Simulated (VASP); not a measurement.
# YRh (Pm-3m) in VASP: further runs

The runs below take YRh through single point, with r2SCAN.

Program: VASP 6.6.1. These are calculated values, not measurements. Logs are shortened: lines on timing, memory, paths and dates and some standing lists are left out, and cuts for length are marked.

## Step 1: The cell of the first run

The structure is cubic, space group Pm-3m (No. 221). Conventional cell: a = 3.370 Å, b = 3.370 Å, c = 3.370 Å, α = 90.00°, β = 90.00°, γ = 90.00°. Y (site symmetry m-3m) has 8 Rh at 2.92 Å and 6 Y at 3.37 Å within 3.8 Å. Rh (site symmetry m-3m) has 8 Y at 2.92 Å and 6 Rh at 3.37 Å within 3.8 Å.

## Step 2: Single point, r2SCAN

Input file POSCAR:

```
YRh
1.0
    3.3700911400      0.0000000000      0.0000000000
    0.0000000000      3.3700911400      0.0000000000
    0.0000000000      0.0000000000      3.3700911400
Y Rh
1 1
Direct
    0.5000000000      0.5000000000      0.5000000000
    0.0000000000      0.0000000000      0.0000000000
```

Input file INCAR.step1:

```
SYSTEM = YRh
PREC     = Accurate       ! precision mode
ENCUT    = 520            ! plane-wave cutoff, eV
ISMEAR   = -1             ! smearing method
SIGMA    = 0.1            ! smearing width, eV
LREAL    = .FALSE.        ! projectors in reciprocal space
LASPH    = .TRUE.         ! aspherical terms in the spheres
NELM     = 80             ! most SCF steps
NBANDS   = 20             ! bands
GGA      = PE             ! functional
ALGO     = Normal         ! electronic algorithm
EDIFF    = 1E-4           ! SCF threshold, eV
LWAVE    = .TRUE.         ! write WAVECAR
LCHARG   = .FALSE.        ! write CHGCAR
```

Input file INCAR.step2:

```
SYSTEM = YRh
PREC     = Accurate       ! precision mode
ENCUT    = 520            ! plane-wave cutoff, eV
EDIFF    = 1E-7           ! SCF threshold, eV
ISMEAR   = -1             ! smearing method
SIGMA    = 0.1            ! smearing width, eV
LREAL    = .FALSE.        ! projectors in reciprocal space
LASPH    = .TRUE.         ! aspherical terms in the spheres
NELM     = 80             ! most SCF steps
ALGO     = Normal         ! electronic algorithm
ISIF     = 2              ! what is computed and relaxed
LWAVE    = .FALSE.        ! write WAVECAR
LCHARG   = .FALSE.        ! write CHGCAR
METAGGA  = R2SCAN         ! meta-GGA
LMIXTAU  = .TRUE.       
NBANDS   = 20             ! bands
ISTART   = 1
```

Input file KPOINTS:

```
Automatic mesh
0
G
  10 10 10
  0 0 0
```

Potentials or basis: VASP PAW PBE potentials, release 64 (Y_sv, Rh_pv).

Run with:

```console
> cat potpaw_PBE.64/Y_sv/POTCAR potpaw_PBE.64/Rh_pv/POTCAR > POTCAR
> cp INCAR.step1 INCAR
> mpirun -np 1 vasp_std > vasp.out
> cp INCAR.step2 INCAR
> mpirun -np 1 vasp_std > vasp.out
```

OUTCAR:

```text
SYSTEM = YRh
   PREC = Accurate
   ENCUT = 520
   EDIFF = 1E-7
   ISMEAR = -1
   LREAL = .FALSE.
   LASPH = .TRUE.
   NELM = 80
   ISIF = 2
   METAGGA = R2SCAN
   ISTART = 1

 ion  position               nearest neighbor table
   1  0.500  0.500  0.500-   2 2.92   2 2.92   2 2.92   2 2.92   2 2.92   2 2.92   2 2.92   2 2.92

   2  0.000  0.000  0.000-   1 2.92   1 2.92   1 2.92   1 2.92   1 2.92   1 2.92   1 2.92   1 2.92

  LATTYP: Found a simple cubic cell.
 ALAT       =     3.3700911400

  Lattice vectors:

 A1 = (   3.3700911400,   0.0000000000,   0.0000000000)
 A2 = (   0.0000000000,   3.3700911400,   0.0000000000)
 A3 = (   0.0000000000,   0.0000000000,   3.3700911400)

Analysis of symmetry for initial positions (statically):
=====================================================================
 Subroutine PRICEL returns:
 Original cell was already a primitive cell.

 Routine SETGRP: Setting up the symmetry group for a
 simple cubic supercell.

 Subroutine GETGRP returns: Found 48 space group operations
 (whereof 48 operations were pure point group operations)
 out of a pool of 48 trial point group operations.

The static configuration has the point symmetry O_h .

Analysis of symmetry for dynamics (positions and initial velocities):
=====================================================================
 Subroutine PRICEL returns:
 Original cell was already a primitive cell.

 Routine SETGRP: Setting up the symmetry group for a
 simple cubic supercell.

 Subroutine GETGRP returns: Found 48 space group operations
 (whereof 48 operations were pure point group operations)
 out of a pool of 48 trial point group operations.

The dynamic configuration has the point symmetry O_h .

 Subroutine INISYM returns: Found 48 space group operations
 (whereof 48 operations are pure point group operations),
 and found     1 'primitive' translations

----------------------------------------------------------------------------------------

                                     Primitive cell

  volume of cell :      38.2759

  direct lattice vectors                    reciprocal lattice vectors
     3.370091140  0.000000000  0.000000000     0.296727880  0.000000000  0.000000000
     0.000000000  3.370091140  0.000000000     0.000000000  0.296727880  0.000000000
     0.000000000  0.000000000  3.370091140     0.000000000  0.000000000  0.296727880

  length of vectors
     3.370091140  3.370091140  3.370091140     0.296727880  0.296727880  0.296727880
[... 73 lines left out ...]
   ISTART =      1    job   : 0-new  1-cont  2-samecut
   ICHARG =      0    charge: 1-file 2-atom 10-const
   ISPIN  =      1    spin polarized calculation?
   LNONCOLLINEAR =      F non collinear calculations
   LSORBIT =      F    spin-orbit coupling
   LASPH  =      T    aspherical Exc in radial PAW
   ENCUT  =  520.0 eV  38.22 Ry    6.18 a.u.   6.27  6.27  6.27*2*pi/ulx,y,z
   NELM   =     80;   NELMIN=  2; NELMDL=  0     # of ELM steps
   EDIFF  = 0.1E-06   stopping-criterion for ELM
   LREAL  =      F    real-space projection
   EDIFFG = 0.1E-05   stopping-criterion for IOM
   NSW    =      0    number of steps for IOM
   IBRION =     -1    ionic relax: 0-MD 1-quasi-New 2-CG
   NFREE  =      0    steps in history (QN), initial steepest desc. (CG)
   ISIF   =      2    stress and relaxation
   ISYM   =      2    0-nonsym 1-usesym 2-fastsym
   POTIM  = 0.5000    time-step for ionic-motion
   TEBEG  =    0.0;   TEEND  =   0.0 temperature during run
   PSTRESS=    0.0 pullay stress
   NELECT =      26.0000    total number of electrons
   NUPDOWN=      -1.0000    fix difference up-down
   EMIN   =  10.00;   EMAX   =-10.00  energy-range for DOS
   EFERMI =   0.00;   METHOD = LEGACY
   ISMEAR =    -1;   SIGMA  =   0.10  broadening in eV -4-tet -1-fermi 0-gaus
   EFERMI_NEDOS =   21; number of points for ismear=-14 and -15
   IALGO  =     38    algorithm
   IMIX   =      4    mixing-type and parameters
     AMIX     =   0.40;   BMIX     =  1.00
     AMIX_MAG =   1.60;   BMIX_MAG =  1.00
  volume/ion in A,a.u.               =      19.14       129.15
  Fermi-wavevector in a.u.,A,eV,Ry     =   1.439100  2.719505 28.177785  2.071009
  Thomas-Fermi vector in A             =   2.557993
   LORBIT       =      0    0 simple, 1 ext, 2 COOP (PROOUT), +10 PAW based schemes
   METAGGA = R2SCAN    functional components
   LHFCALC =     F    Hartree Fock is set to
   AEXX    =    0.0000 exact exchange contribution
   IVDW    =     0    specifies the selected vdW correction
   LEPSILON=     F    determine dielectric tensor
   LRPA    =     F    only Hartree local field effects (RPA)
 non-spin polarized calculation
  energy-cutoff  :      520.00
  volume of cell :       38.28
 maximum number of plane-waves:      1064
 NGX is ok and might be reduce to    28
   NGX = 13   NGY = 13   NGZ = 13

 number of electron      26.0000006 magnetization

 Free energy of the ion-electron system (eV)
  ---------------------------------------------------
  ext. energy  EPLUGINS =         0.00000000
  ---------------------------------------------------
  free energy    TOTEN  =       -46.19287422 eV

  energy without entropy =      -46.15677395  energy(sigma->0) =      -46.17482408

 E-fermi :   7.0956     XC(G=0): -12.7229

 val. band max:        7.0156157739   @ k =   0.5000   0.3000   0.3000
 cond. band min:       7.1147420887   @ k =   0.5000   0.4000   0.2000
 fundamental gap:      0.0991263148
 Fermi energy:         7.0955698471

 k-point     1 :       0.0000    0.0000    0.0000
  band No.  band energies     occupation
      1     -40.3714      2.00000
      2     -40.3714      2.00000
      3     -40.3714      2.00000
      4     -36.5756      2.00000
      5     -15.7135      2.00000
      6     -15.7135      2.00000
[... 541 lines left out ...]
     19      14.6409      0.00000
     20      19.0736      0.00000

 [... further k-points ...]
[... 5 lines left out ...]
  --------------------------------------------------------------------------------------
  -------------------------------------------------------------------------------------
  Total        1.2998777      1.2998777      1.2998777     -0.0000000     -0.0000000      0.0000000
  in kB       54.4111805     54.4111805     54.4111805     -0.0000000     -0.0000000      0.0000000
  external PRESSURE =      54.4111805 kB  Pullay stress =       0.0000000 kB

 VOLUME and BASIS-vectors are now :
 -----------------------------------------------------------------------------
  energy-cutoff  :      520.00
  volume of cell :       38.28
      direct lattice vectors                 reciprocal lattice vectors
     3.370091140  0.000000000  0.000000000     0.296727880  0.000000000  0.000000000
     0.000000000  3.370091140  0.000000000     0.000000000  0.296727880  0.000000000
     0.000000000  0.000000000  3.370091140     0.000000000  0.000000000  0.296727880

 POSITION                                       TOTAL-FORCE (eV/Angst)
 -----------------------------------------------------------------------------------
      1.68505      1.68505      1.68505         0.000000      0.000000      0.000000
      0.00000      0.00000      0.00000         0.000000      0.000000      0.000000
 -----------------------------------------------------------------------------------
    total drift:                                0.000000      0.000000      0.000000

  FREE ENERGIE OF THE ION-ELECTRON SYSTEM (eV)
  ---------------------------------------------------
  free  energy   TOTEN  =       -46.1928742159 eV

  energy  without entropy=      -46.1567739514  energy(sigma->0) =      -46.17482408
```

OUTCAR.step1:

```text
SYSTEM = YRh
   PREC = Accurate
   ENCUT = 520
   ISMEAR = -1
   LREAL = .FALSE.
   LASPH = .TRUE.
[... 774 lines left out ...]
      1.68505      1.68505      1.68505         0.000000      0.000000      0.000000
      0.00000      0.00000      0.00000         0.000000      0.000000      0.000000
 -----------------------------------------------------------------------------------
    total drift:                                0.000000      0.000000      0.000000

  FREE ENERGIE OF THE ION-ELECTRON SYSTEM (eV)
  ---------------------------------------------------
  free  energy   TOTEN  =       -15.3276362123 eV

  energy  without entropy=      -15.2891342006  energy(sigma->0) =      -15.30838521
```

Wall time 3 min (1 thread of AMD EPYC 7R13 (Zen 3), shared host); peak memory 0.18 GiB.

What came out:

```yaml
Free_energy: -46.1929 eV
Pressure: 5.4 GPa
Band_gap_on_the_k_mesh: zero (bands 13 and 14 overlap by 0.98 eV)
```

Levels at points of the mesh, in eV from the Fermi level:
| k point | band 11 | band 12 | band 13 | band 14 | band 15 | band 16 |
| --- | --- | --- | --- | --- | --- | --- |
| (0.00, 0.00, 0.00) | -1.91 | -1.91 | -1.91 | 2.53 | 2.53 | 6.40 |
| (0.50, 0.00, 0.00) | -2.08 | -2.08 | -1.56 | 0.50 | 0.54 | 2.55 |
| (0.50, 0.50, 0.00) | -2.95 | -0.71 | 0.32 | 1.87 | 1.87 | 3.22 |
| (0.50, 0.50, 0.50) | -1.15 | -1.15 | -1.15 | -0.66 | -0.66 | 5.44 |

Caveat: the cell stands under pressure; the PAW data sets were made with another functional, which shifts forces and pressure a little.

## Step 3: Single point, r2SCAN

This run uses another cell than the first one, of 19.94 Å³/atom.

Input file POSCAR:

```
YRh
1.0
    3.4162625142      0.0000000000      0.0000000000
    0.0000000000      3.4162625142      0.0000000000
    0.0000000000      0.0000000000      3.4162625142
Y Rh
1 1
Direct
    0.5000000000      0.5000000000      0.5000000000
    0.0000000000      0.0000000000      0.0000000000
```

Input file INCAR.step1:

```
SYSTEM = YRh
ALGO     = Normal         ! electronic algorithm
EDIFF    = 1E-4           ! SCF threshold, eV
ENCUT    = 520            ! plane-wave cutoff, eV
GGA      = PE             ! functional
ISMEAR   = -1             ! smearing method
LASPH    = .True.         ! aspherical terms in the spheres
LCHARG   = .False.        ! write CHGCAR
LREAL    = .False.        ! projectors in reciprocal space
LWAVE    = .True.         ! write WAVECAR
NBANDS   = 20             ! bands
NELM     = 80             ! most SCF steps
PREC     = Accurate       ! precision mode
SIGMA    = 0.1            ! smearing width, eV
```

Input file INCAR.step2:

```
SYSTEM = YRh
ALGO     = Normal         ! electronic algorithm
EDIFF    = 1E-6           ! SCF threshold, eV
ENCUT    = 520            ! plane-wave cutoff, eV
ISIF     = 2              ! what is computed and relaxed
ISMEAR   = -1             ! smearing method
ISTART   = 1            
LASPH    = .True.         ! aspherical terms in the spheres
LCHARG   = .False.        ! write CHGCAR
LMIXTAU  = .True.       
LREAL    = .False.        ! projectors in reciprocal space
LWAVE    = .False.        ! write WAVECAR
METAGGA  = R2SCAN         ! meta-GGA
NBANDS   = 20             ! bands
NELM     = 80             ! most SCF steps
PREC     = Accurate       ! precision mode
SIGMA    = 0.1            ! smearing width, eV
```

Input file KPOINTS:

```
k-points
0
Gamma
  9 9 9
  0 0 0
```

Potentials or basis: VASP PAW PBE potentials, release 64 (Y_sv, Rh_pv).

Run with:

```console
> cat potpaw_PBE.64/Y_sv/POTCAR potpaw_PBE.64/Rh_pv/POTCAR > POTCAR
> cp INCAR.step1 INCAR
> mpirun -np 1 vasp_std > vasp.out
> cp INCAR.step2 INCAR
> mpirun -np 1 vasp_std > vasp.out
```

Wall time 92 s (1 thread of Intel Xeon 8481C, shared host); peak memory 0.2 GiB.

Results (log left out):

```
Free energy            : -46.2460 eV
Pressure               : 0.2 GPa
Band gap on the k mesh : zero (bands 13 and 14 overlap by 0.27 eV)
```

Levels at points of the mesh, in eV from the Fermi level:
```
           k point  band 11  band 12  band 13  band 14  band 15  band 16
(0.00, 0.00, 0.00)    -1.79    -1.79    -1.79     2.48     2.48     6.18
```

Caveat: the PAW data sets were made with another functional, which shifts forces and pressure a little.

The gap in the log of VASP goes by the Fermi energy; the results here count the filled bands.